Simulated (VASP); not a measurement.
# Ti2InC under strain, part 3 of 5

Aim: follow the pressure of Ti2InC through compression, expansion and shear. All runs use r2SCAN. Left out of this account: 1 further run (fields: a reference on another mesh). The start is a computed cell from the Materials Project.

VASP 6.6.1; r2SCAN; plane waves and PAW (Ti_sv, In_d, C).

Still holding for the runs below: Spin-orbit coupling is off here; with elements this heavy it splits and shifts levels by tenths of an eV or more.

So far, pressure (GPa): step 2 (bands, cell as listed) 0.0530; step 3 (cell volume +4.0 %) -5.65.

### 4. Bands, volume times 1.08

The cell is expanded evenly, with fractional positions held.

File INCAR:

```
SYSTEM = Ti2InC
PREC = Accurate
ENCUT = 520
EDIFF = 1E-06
NELM = 100
ISMEAR = -1
SIGMA = 0.05
LREAL = .FALSE.
ALGO = Normal
METAGGA = R2SCAN
LASPH = .TRUE.
NBANDS = 62
LORBIT = 11
LWAVE = .FALSE.
LCHARG = .FALSE.
KPAR = 8
```

File POSCAR:

```
Ti2InC
1.0
    3.2170698885      0.0000000000      0.0000000000
   -1.6085349442      2.7860642491      0.0000000000
    0.0000000000      0.0000000000     14.4977026425
Ti In C
4 2 2
Direct
    0.6666666700      0.3333333300      0.5787604700
    0.6666666700      0.3333333300      0.9212395300
    0.3333333300      0.6666666700      0.0787604700
    0.3333333300      0.6666666700      0.4212395300
    0.6666666700      0.3333333300      0.2500000000
    0.3333333300      0.6666666700      0.7500000000
    0.0000000000      0.0000000000      0.5000000000
    0.0000000000      0.0000000000      0.0000000000
```

File KPOINTS:

```
Automatic mesh
0
Gamma
11 11 3
0 0 0
```

File KPOINTS_OPT:

```
Line mode
12
Line-mode
Reciprocal
  0.00000000   0.00000000   0.00000000 GAMMA
  0.50000000   0.00000000   0.00000000 M

  0.50000000   0.00000000   0.00000000 M
  0.33333333   0.33333333   0.00000000 K

  0.33333333   0.33333333   0.00000000 K
  0.00000000   0.00000000   0.00000000 GAMMA

  0.00000000   0.00000000   0.00000000 GAMMA
  0.00000000   0.00000000   0.50000000 A

  0.00000000   0.00000000   0.50000000 A
  0.50000000   0.00000000   0.50000000 L

  0.50000000   0.00000000   0.50000000 L
  0.33333333   0.33333333   0.50000000 H

  0.33333333   0.33333333   0.50000000 H
  0.00000000   0.00000000   0.50000000 A

  0.50000000   0.00000000   0.50000000 L
  0.50000000   0.00000000   0.00000000 M

  0.33333333   0.33333333   0.00000000 K
  0.33333333   0.33333333   0.50000000 H
```

Potentials, in the order of the species: Ti_sv, In_d and C (PBE family, release 64).

Launch:

```sh
$ mpirun -np 8 vasp_std
```

The program printed:

```text
[... set-up lines as in an earlier step ...]
 entering main loop
       N       E                     dE             d eps       ncg     rms          rms(c)
DAV:   1     0.105250704392E+04    0.10525E+04   -0.38640E+04  3968   0.179E+03
DAV:   2     0.357366090013E+02   -0.10168E+04   -0.97118E+03  3968   0.546E+02
DAV:   3    -0.131501640843E+03   -0.16724E+03   -0.15897E+03  4704   0.203E+02
DAV:   4    -0.155169496994E+03   -0.23668E+02   -0.23287E+02  6450   0.673E+01
DAV:   5    -0.156957830210E+03   -0.17883E+01   -0.17819E+01  6062   0.152E+01    0.297E+01
DAV:   6    -0.122153885927E+03    0.34804E+02   -0.63374E+01  5286   0.589E+01    0.845E+00
DAV:   7    -0.122839326553E+03   -0.68544E+00   -0.77503E+00  4724   0.139E+01    0.545E+00
DAV:   8    -0.122852444783E+03   -0.13118E-01   -0.82034E-01  5830   0.471E+00    0.245E+00
DAV:   9    -0.122877102770E+03   -0.24658E-01   -0.80786E-02  5494   0.139E+00    0.116E+00
DAV:  10    -0.122889715307E+03   -0.12613E-01   -0.32163E-02  5532   0.870E-01    0.282E-01
DAV:  11    -0.122890868816E+03   -0.11535E-02   -0.48323E-03  5866   0.350E-01    0.157E-01
DAV:  12    -0.122890962678E+03   -0.93862E-04   -0.48597E-04  6102   0.105E-01    0.887E-02
DAV:  13    -0.122890876143E+03    0.86535E-04   -0.15097E-04  5178   0.694E-02    0.202E-02
DAV:  14    -0.122890882407E+03   -0.62638E-05   -0.12647E-05  5284   0.215E-02    0.659E-03
DAV:  15    -0.122890884682E+03   -0.22748E-05   -0.20686E-06  3498   0.902E-03    0.438E-03
DAV:  16    -0.122890885398E+03   -0.71648E-06   -0.41993E-07  2392   0.499E-03
   1 F= -.12289089E+03 E0= -.12287957E+03  d E =-.226341E-01
 Start KPOINTS_OPT (optional k-point list driver)
k-point batch [1-32\108]
       N       E                     dE             ncg
DAV:   1     0.446800259054E+04   -0.70215E+05     3968
DAV:   2    -0.276567759795E+05   -0.32125E+05     3968
DAV:   3    -0.327320973758E+05   -0.50753E+04     4602
DAV:   4    -0.334852130193E+05   -0.75312E+03     6200
DAV:   5    -0.335416104964E+05   -0.56397E+02     5902
DAV:   6    -0.335438999387E+05   -0.22894E+01     6244
DAV:   7    -0.335439771751E+05   -0.77236E-01     5994
DAV:   8    -0.335439806447E+05   -0.34696E-02     6110
DAV:   9    -0.335439808539E+05   -0.20914E-03     5318
DAV:  10    -0.335439808600E+05   -0.60747E-05     4034
DAV:  11    -0.335439808605E+05   -0.56528E-06     2830
[...]
k-point batch [97-108\108]
       N       E                     dE             ncg
DAV:   1     0.461358367577E+05   -0.39125E+05     1488
DAV:   2     0.343168886125E+05   -0.11819E+05     1488
DAV:   3     0.324744982653E+05   -0.18424E+04     1696
DAV:   4     0.322189804097E+05   -0.25552E+03     2288
DAV:   5     0.321945100511E+05   -0.24470E+02     2298
DAV:   6     0.321934271434E+05   -0.10829E+01     2376
DAV:   7     0.321933874824E+05   -0.39661E-01     2320
DAV:   8     0.321933856679E+05   -0.18145E-02     2272
DAV:   9     0.321933855364E+05   -0.13152E-03     2144
DAV:  10     0.321933855322E+05   -0.41148E-05     1632
DAV:  11     0.321933855320E+05   -0.27208E-06     1168
```

The job ended after 2.5 min (8 MPI ranks of Intel Xeon 6975P-C (Granite Rapids), shared host; peak memory 4.3 GiB).

From OUTCAR (step 4):

```text
  LATTYP: Found a hexagonal cell.
 ALAT       =     3.2170698885
 C/A-ratio  =     4.5064929097

 Found     32 irreducible k-points:

   ENCUT  =  520.0 eV  38.22 Ry    6.18 a.u.   5.98  5.98 26.96*2*pi/ulx,y,z

   NELECT =      82.0000    total number of electrons

 E-fermi :   8.1446

 k-point     1 :       0.0000    0.0000    0.0000
  band No.  band energies     occupation
    ...
     34       5.4883      2.00000
     35       5.4883      2.00000
     36       5.5009      2.00000
     37       5.5009      2.00000
     38       6.2739      2.00000
     39       8.7691      0.00001
     40       8.8209      0.00000
     41       8.8209      0.00000
     42       8.8217      0.00000
     43       8.8217      0.00000
    ...

 k-point     2 :       0.0909    0.0000    0.0000
  band No.  band energies     occupation
    ...
     34       5.2956      2.00000
     35       5.5066      2.00000
     36       5.5175      2.00000
     37       5.8285      2.00000
     38       6.3376      2.00000
     39       8.6233      0.00014
     40       8.6486      0.00008
     41       8.7494      0.00001
     42       8.8981      0.00000
     43       8.9048      0.00000
    ...

  Total       -8.3683295     -8.3683295     -8.3155195     -0.0000000     -0.0000000      0.0000000
  in kB     -103.1807176   -103.1807176   -102.5295746     -0.0000000     -0.0000000      0.0000000
  external PRESSURE =    -102.9636699 kB  Pullay stress =       0.0000000 kB

  energy-cutoff  :      520.00
  volume of cell :      129.94
      direct lattice vectors                 reciprocal lattice vectors
     3.217069889  0.000000000  0.000000000     0.310841864  0.179464634  0.000000000
    -1.608534944  2.786064249  0.000000000     0.000000000  0.358929267  0.000000000
     0.000000000  0.000000000 14.497702643     0.000000000  0.000000000  0.068976446

 POSITION                                       TOTAL-FORCE (eV/Angst)
 -----------------------------------------------------------------------------------
      1.60853      0.92869      8.39070        -0.000000      0.000000     -0.656157
      1.60853      0.92869     13.35586         0.000000      0.000000      0.656157
     -0.00000      1.85738      1.14185        -0.000000     -0.000000     -0.656157
     -0.00000      1.85738      6.10701         0.000000     -0.000000      0.656157
      1.60853      0.92869      3.62443        -0.000000      0.000000      0.000000
     -0.00000      1.85738     10.87328         0.000000     -0.000000      0.000000
      0.00000      0.00000      7.24885         0.000000      0.000000      0.000000
      0.00000      0.00000      0.00000         0.000000      0.000000      0.000000
 -----------------------------------------------------------------------------------
    total drift:                               -0.000023      0.000013     -0.000000

  FREE ENERGIE OF THE ION-ELECTRON SYSTEM (eV)
  ---------------------------------------------------
  free  energy   TOTEN  =      -122.8908853982 eV

  energy  without entropy=     -122.8682512691  energy(sigma->0) =     -122.87956833

 total charge
# of ion       s       p       d       tot
------------------------------------------
    1        2.174   6.163   1.833  10.170
    2        2.174   6.163   1.833  10.170
    3        2.174   6.163   1.833  10.170
    4        2.174   6.163   1.833  10.170
    5        0.898   0.777   9.838  11.514
    6        0.898   0.777   9.838  11.514
    7        0.893   1.495   0.000   2.388
    8        0.893   1.495   0.000   2.388
--------------------------------------------------
tot         12.280  29.197  27.009  68.487

[... 5 parts as in an earlier step ...]

[... 6 further parts left out ...]
```

Numbers from this step:

```yaml
free_energy_toten: -122.8909 eV
energy_at_zero_smearing: -122.8796 eV
fermi_energy: 8.145 eV
pressure: -10.30 GPa
```

Electronic bands along the path, in eV, zero at the Fermi level; # counts the bands kept:

| point | #11 | #12 | #13 | #14 | #15 | #16 | #17 | #18 |
| --- | --- | --- | --- | --- | --- | --- | --- | --- |
| Γ | 0.62 | 0.68 | 0.68 | 0.68 | 0.68 | 0.76 | 1.46 | 1.46 |
| 0.45 of the way | -0.32 | -0.29 | 0.39 | 0.62 | 0.91 | 1.04 | 1.11 | 1.31 |
| M | -1.30 | -1.19 | -0.97 | -0.95 | 1.65 | 1.86 | 1.88 | 2.10 |
| 0.55 of the way | -1.12 | -0.92 | -0.77 | -0.44 | 0.75 | 1.32 | 1.57 | 1.59 |
| K | -1.10 | -0.95 | -0.95 | -0.93 | -0.09 | 1.11 | 1.26 | 1.26 |
| 0.45 of the way | -0.69 | -0.28 | 0.06 | 0.33 | 0.34 | 1.04 | 1.29 | 1.85 |
| Γ | 0.62 | 0.68 | 0.68 | 0.68 | 0.68 | 0.76 | 1.46 | 1.46 |
| 0.55 of the way | 0.65 | 0.68 | 0.68 | 0.68 | 0.68 | 0.74 | 1.47 | 1.47 |
| A | 0.68 | 0.68 | 0.68 | 0.68 | 0.70 | 0.70 | 1.49 | 1.49 |
| 0.45 of the way | -0.30 | -0.30 | 0.47 | 0.47 | 1.07 | 1.07 | 1.14 | 1.14 |
| L | -1.25 | -1.25 | -0.95 | -0.95 | 1.77 | 1.77 | 1.96 | 1.96 |
| 0.55 of the way | -1.06 | -1.06 | -0.56 | -0.56 | 0.99 | 0.99 | 1.51 | 1.51 |
| H | -1.16 | -1.16 | -0.87 | -0.87 | 0.49 | 0.49 | 1.13 | 1.13 |
| 0.55 of the way | -0.40 | -0.40 | 0.38 | 0.38 | 0.75 | 0.75 | 1.45 | 1.45 |
| A | 0.68 | 0.68 | 0.68 | 0.68 | 0.70 | 0.70 | 1.49 | 1.49 |
| jump to L | -1.25 | -1.25 | -0.95 | -0.95 | 1.77 | 1.77 | 1.96 | 1.96 |
| 0.45 of the way | -1.28 | -1.21 | -0.97 | -0.95 | 1.70 | 1.85 | 1.89 | 2.05 |
| M | -1.30 | -1.19 | -0.97 | -0.95 | 1.65 | 1.86 | 1.88 | 2.10 |
| jump to K | -1.10 | -0.95 | -0.95 | -0.93 | -0.09 | 1.11 | 1.26 | 1.26 |
| 0.55 of the way | -1.14 | -1.11 | -0.90 | -0.90 | 0.14 | 0.86 | 1.18 | 1.18 |
| H | -1.16 | -1.16 | -0.87 | -0.87 | 0.49 | 0.49 | 1.13 | 1.13 |

Of the projections kept (Ti, In, C), the largest for each band there; the rest of the weight can lie on other orbitals:

| point | #11 | #12 | #13 | #14 | #15 | #16 | #17 | #18 |
| --- | --- | --- | --- | --- | --- | --- | --- | --- |
| Γ | Ti 0.98 | Ti 1.00 | Ti 1.00 | Ti 1.00 | Ti 1.00 | Ti 0.99 | Ti 0.99 | Ti 0.99 |
| M | Ti 0.93 | Ti 0.99 | Ti 0.70 | Ti 0.78 | Ti 0.91 | Ti 0.96 | Ti 0.93 | Ti 0.99 |
| K | In 0.67 | Ti 0.79 | Ti 0.79 | Ti 0.46 | Ti 0.97 | Ti 0.94 | Ti 0.81 | Ti 0.81 |
| Γ | Ti 0.98 | Ti 1.00 | Ti 1.00 | Ti 1.00 | Ti 1.00 | Ti 0.99 | Ti 0.99 | Ti 0.99 |
| A | Ti 1.00 | Ti 1.00 | Ti 1.00 | Ti 1.00 | Ti 0.99 | Ti 0.99 | Ti 0.99 | Ti 0.99 |
| L | Ti 0.95 | Ti 0.95 | Ti 0.76 | Ti 0.76 | Ti 0.92 | Ti 0.92 | Ti 0.97 | Ti 0.97 |

Force by atom:

| atom | x (eV/Å) | y (eV/Å) | z (eV/Å) | size |
| --- | --- | --- | --- | --- |
| Ti1 | 0.000 | 0.000 | -0.656 | 0.656 |
| Ti2 | 0.000 | 0.000 | 0.656 | 0.656 |
| Ti3 | 0.000 | 0.000 | -0.656 | 0.656 |
| Ti4 | 0.000 | 0.000 | 0.656 | 0.656 |
| In5 | 0.000 | 0.000 | 0.000 | 0.000 |
| In6 | 0.000 | 0.000 | 0.000 | 0.000 |
| C7 | 0.000 | 0.000 | 0.000 | 0.000 |
| C8 | 0.000 | 0.000 | 0.000 | 0.000 |

 The pressure is -10.30 GPa.

Between step 2 and this run (cell volume +8.0 %) the value for the pressure moves from 0.0530 GPa to -10.3 GPa.

### 5. Bands, sheared, principal strains -2.9, +1.0, +1.9 %

The cell is sheared at fixed volume, which lowers its symmetry.

INCAR is that of step 4.

Changes to POSCAR since step 4:

```diff
@@ -2,5 +2,5 @@
 1.0
-    3.2170698885      0.0000000000      0.0000000000
-   -1.6085349442      2.7860642491      0.0000000000
-    0.0000000000      0.0000000000     14.4977026425
+    3.1892340000     -0.0143010000      0.0167940000
+   -1.6070020000      2.6608960000      0.0287210000
+    0.0756810000      0.1931500000     14.2195370000
 Ti In C
```

KPOINTS is that of step 4.

File KPOINTS_OPT:

```
Line mode
12
Line-mode
Reciprocal
 -0.50000000   0.50000000   0.00000000 X
  0.00000000   0.00000000   0.00000000 GAMMA

  0.00000000   0.00000000   0.00000000 GAMMA
  0.00000000   0.00000000   0.50000000 Y

 -0.50000000   0.50000000   0.50000000 L
  0.00000000   0.00000000   0.00000000 GAMMA

  0.00000000   0.00000000   0.00000000 GAMMA
  0.50000000   0.00000000   0.00000000 Z

  0.00000000   0.50000000   0.00000000 N
  0.00000000   0.00000000   0.00000000 GAMMA

  0.00000000   0.00000000   0.00000000 GAMMA
  0.50000000   0.00000000   0.50000000 M

  0.00000000   0.50000000   0.50000000 R
  0.00000000   0.00000000   0.00000000 GAMMA
```

Launch:

```sh
$ mpirun -np 8 vasp_std
```

The program printed:

```text
[... set-up lines as in an earlier step ...]
 entering main loop
       N       E                     dE             d eps       ncg     rms          rms(c)
DAV:   1     0.107136587091E+04    0.10714E+04   -0.38393E+04 22642   0.182E+03
DAV:   2     0.397006131353E+02   -0.10317E+04   -0.98371E+03 22568   0.554E+02
DAV:   3    -0.131292423492E+03   -0.17099E+03   -0.16232E+03 26588   0.207E+02
DAV:   4    -0.155495004166E+03   -0.24203E+02   -0.23808E+02 37248   0.684E+01
DAV:   5    -0.157136384331E+03   -0.16414E+01   -0.16360E+01 34406   0.149E+01    0.325E+01
DAV:   6    -0.122162073077E+03    0.34974E+02   -0.59186E+01 29942   0.597E+01    0.853E+00
DAV:   7    -0.123008304152E+03   -0.84623E+00   -0.70809E+00 27418   0.133E+01    0.580E+00
DAV:   8    -0.123056348534E+03   -0.48044E-01   -0.75973E-01 34154   0.432E+00    0.272E+00
DAV:   9    -0.123159940304E+03   -0.10359E+00   -0.72926E-01 33778   0.285E+00    0.209E+00
DAV:  10    -0.123089028006E+03    0.70912E-01   -0.61660E-01 33472   0.232E+00    0.109E+00
DAV:  11    -0.123091045608E+03   -0.20176E-02   -0.61004E-02 29894   0.104E+00    0.188E-01
DAV:  12    -0.123092132474E+03   -0.10869E-02   -0.83125E-03 33536   0.400E-01    0.145E-01
DAV:  13    -0.123092314222E+03   -0.18175E-03   -0.57725E-04 33406   0.118E-01    0.102E-01
DAV:  14    -0.123092288175E+03    0.26047E-04   -0.22283E-04 32368   0.789E-02    0.278E-02
DAV:  15    -0.123092277565E+03    0.10610E-04   -0.19665E-05 28740   0.277E-02    0.156E-02
DAV:  16    -0.123092279769E+03   -0.22036E-05   -0.45822E-06 24206   0.136E-02    0.550E-03
DAV:  17    -0.123092279058E+03    0.71087E-06   -0.91881E-07 14074   0.654E-03
   1 F= -.12309228E+03 E0= -.12308253E+03  d E =-.194935E-01
 Start KPOINTS_OPT (optional k-point list driver)
k-point batch [1-84\84]
       N       E                     dE             ncg
DAV:   1     0.279595183868E+05   -0.85419E+05    10474
DAV:   2    -0.583501671796E+05   -0.86310E+05    10416
DAV:   3    -0.723891001018E+05   -0.14039E+05    12254
DAV:   4    -0.745234687438E+05   -0.21344E+04    15572
DAV:   5    -0.746432484113E+05   -0.11978E+03    15092
DAV:   6    -0.746474551822E+05   -0.42068E+01    15760
DAV:   7    -0.746476130045E+05   -0.15782E+00    15538
DAV:   8    -0.746476189710E+05   -0.59665E-02    15654
DAV:   9    -0.746476193319E+05   -0.36090E-03    13836
DAV:  10    -0.746476193416E+05   -0.96340E-05     9608
DAV:  11    -0.746476193428E+05   -0.11791E-05     7260
DAV:  12    -0.746476193433E+05   -0.57930E-06     6488
```

Elapsed: 6.7 min, on 8 MPI ranks; peak memory 13 GiB.

OUTCAR, selected parts (step 5):

```text
   k-points           NKPTS =    182   k-points in BZ     NKDIM =    182   number of bands    NBANDS=     62

   ENCUT  =  520.0 eV  38.22 Ry    6.18 a.u.   5.93  5.78 26.44*2*pi/ulx,y,z

   NELECT =      82.0000    total number of electrons

 E-fermi :   9.0141

 k-point     1 :       0.0000    0.0000    0.0000
  band No.  band energies     occupation
    ...
     34       6.0226      2.00000
     35       6.0825      2.00000
     36       6.3159      2.00000
     37       6.4155      2.00000
     38       6.9362      2.00000
     39       9.5753      0.00003
     40       9.6061      0.00001
     41       9.6311      0.00001
     42       9.7469      0.00000
     43       9.9525      0.00000
    ...

  Total       -2.7518437      4.2577954     -0.7704733      0.8253233     -2.7793478     -1.0161173
  in kB      -36.6443742     56.6980778    -10.2598535     10.9902523    -37.0106268    -13.5309223
  external PRESSURE =       3.2646167 kB  Pullay stress =       0.0000000 kB

 POSITION                                       TOTAL-FORCE (eV/Angst)
 -----------------------------------------------------------------------------------
      1.63429      0.98922      8.25048        -0.096318     -0.300399     -0.017168
      1.66021      1.05537     13.12037         0.088931      0.253403      0.039280
     -0.00230      1.78438      1.14468        -0.088931     -0.253403     -0.039280
      0.02362      1.85053      6.01458         0.096318      0.300399      0.017168
      1.60941      0.92572      3.57565        -0.017257      0.060746     -0.013445
      0.04850      1.91403     10.68940         0.017257     -0.060746      0.013445
      0.03784      0.09657      7.10977         0.000000      0.000000     -0.000000
      0.00000      0.00000      0.00000         0.000000      0.000000     -0.000000
 -----------------------------------------------------------------------------------
    total drift:                                0.000000     -0.000000      0.000000

  FREE ENERGIE OF THE ION-ELECTRON SYSTEM (eV)
  ---------------------------------------------------
  free  energy   TOTEN  =      -123.0922790579 eV

  energy  without entropy=     -123.0727855915  energy(sigma->0) =     -123.08253232

[... 1 part as in an earlier step ...]

[... 14 further parts left out ...]
```

The path and its labels are those of the sheared lattice, so a letter need not mean the same point as in the unstrained cell.

Numbers from this step:

```yaml
scf_cycles: 17
irreducible_k_points: 182
symmetry_operations: 2
free_energy_toten: -123.0923 eV
energy_at_zero_smearing: -123.0825 eV
fermi_energy: 9.014 eV
pressure: 0.3265 GPa
```

Electronic bands along the path, in eV, zero at the Fermi level; # counts the bands kept:

| point | #9 | #10 | #11 | #12 | #13 | #14 | #15 | #16 |
| --- | --- | --- | --- | --- | --- | --- | --- | --- |
| X | -2.67 | -2.55 | -1.44 | -1.34 | -1.11 | -1.10 | 1.78 | 2.03 |
| 0.55 of the way | -2.01 | -1.61 | -0.41 | -0.38 | 0.37 | 0.62 | 0.96 | 1.24 |
| Γ | -2.60 | -2.08 | 0.56 | 0.59 | 0.62 | 0.73 | 0.94 | 0.96 |
| 0.45 of the way | -2.60 | -2.18 | 0.56 | 0.59 | 0.63 | 0.72 | 0.94 | 0.96 |
| Y | -2.51 | -2.51 | 0.56 | 0.59 | 0.68 | 0.68 | 0.94 | 0.95 |
| jump to L | -2.67 | -2.59 | -1.39 | -1.39 | -1.11 | -1.11 | 1.90 | 1.93 |
| 0.45 of the way | -1.81 | -1.53 | -0.69 | -0.66 | 0.16 | 0.28 | 1.18 | 1.33 |
| Γ | -2.60 | -2.08 | 0.56 | 0.59 | 0.62 | 0.73 | 0.94 | 0.96 |
| 0.45 of the way | -2.00 | -1.59 | -0.39 | -0.35 | 0.39 | 0.66 | 0.96 | 1.20 |
| Z | -2.71 | -2.57 | -1.43 | -1.33 | -1.06 | -1.06 | 1.79 | 2.03 |
| jump to N | -2.94 | -2.50 | -1.40 | -1.31 | -0.90 | -0.90 | 1.86 | 1.96 |
| 0.45 of the way | -1.87 | -1.36 | -0.64 | -0.58 | 0.25 | 0.54 | 1.13 | 1.24 |
| Γ | -2.60 | -2.08 | 0.56 | 0.59 | 0.62 | 0.73 | 0.94 | 0.96 |
| 0.45 of the way | -1.95 | -1.63 | -0.39 | -0.35 | 0.43 | 0.58 | 1.06 | 1.20 |
| M | -2.80 | -2.63 | -1.40 | -1.36 | -1.06 | -1.05 | 1.89 | 1.95 |
| jump to R | -2.76 | -2.75 | -1.39 | -1.32 | -0.91 | -0.90 | 1.98 | 2.05 |
| 0.45 of the way | -1.79 | -1.43 | -0.64 | -0.58 | 0.29 | 0.46 | 1.23 | 1.26 |
| Γ | -2.60 | -2.08 | 0.56 | 0.59 | 0.62 | 0.73 | 0.94 | 0.96 |

Of the projections kept (Ti, In, C), the largest for each band there; the rest of the weight can lie on other orbitals:

| point | #9 | #10 | #11 | #12 | #13 | #14 | #15 | #16 |
| --- | --- | --- | --- | --- | --- | --- | --- | --- |
| X | Ti 0.60 | Ti 0.53 | Ti 0.94 | Ti 0.99 | Ti 0.68 | Ti 0.75 | Ti 0.89 | Ti 0.91 |
| Γ | Ti 0.62 | Ti 0.53 | Ti 1.00 | Ti 1.00 | Ti 0.98 | Ti 0.99 | Ti 1.00 | Ti 1.00 |
| Y | Ti 0.44 | Ti 0.46 | Ti 1.00 | Ti 1.00 | Ti 0.99 | Ti 0.99 | Ti 1.00 | Ti 1.00 |
| L | Ti 0.60 | Ti 0.58 | Ti 0.96 | Ti 0.95 | Ti 0.72 | Ti 0.73 | Ti 0.90 | Ti 0.90 |
| Γ | Ti 0.62 | Ti 0.53 | Ti 1.00 | Ti 1.00 | Ti 0.98 | Ti 0.99 | Ti 1.00 | Ti 1.00 |
| Z | Ti 0.53 | Ti 0.49 | Ti 0.96 | Ti 0.98 | Ti 0.73 | Ti 0.68 | Ti 0.89 | Ti 0.91 |

Force by atom:

| atom | x (eV/Å) | y (eV/Å) | z (eV/Å) | size |
| --- | --- | --- | --- | --- |
| Ti1 | -0.096 | -0.300 | -0.017 | 0.316 |
| Ti2 | 0.089 | 0.253 | 0.039 | 0.271 |
| Ti3 | -0.089 | -0.253 | -0.039 | 0.271 |
| Ti4 | 0.096 | 0.300 | 0.017 | 0.316 |
| In5 | -0.017 | 0.061 | -0.013 | 0.065 |
| In6 | 0.017 | -0.061 | 0.013 | 0.065 |
| C7 | 0.000 | 0.000 | 0.000 | 0.000 |
| C8 | 0.000 | 0.000 | 0.000 | 0.000 |

 The pressure is 0.33 GPa, and the symmetry operations fall from 24 to 2.

(Part 3 of 5 ends here.)

[Lines on the potential files, build, host, timing and source positions are cut from VASP's logs without a mark.]

[Logs are printed without paths, hosts, clocks, repeated set-up lines and the standing remarks that a program may print on its own settings, such as how far it seeks lower states.]

[Hosts, paths, dates, database ids (printed as entryN), source tags and the programs' standing remarks are cut or masked in the printed files.]

[A measured line is paired with the nearest computed mode of its activity, which favours agreement.]

[In band tables of VASP the shares of atoms and orbitals are scaled to a sum of 1 inside the atoms' spheres.]
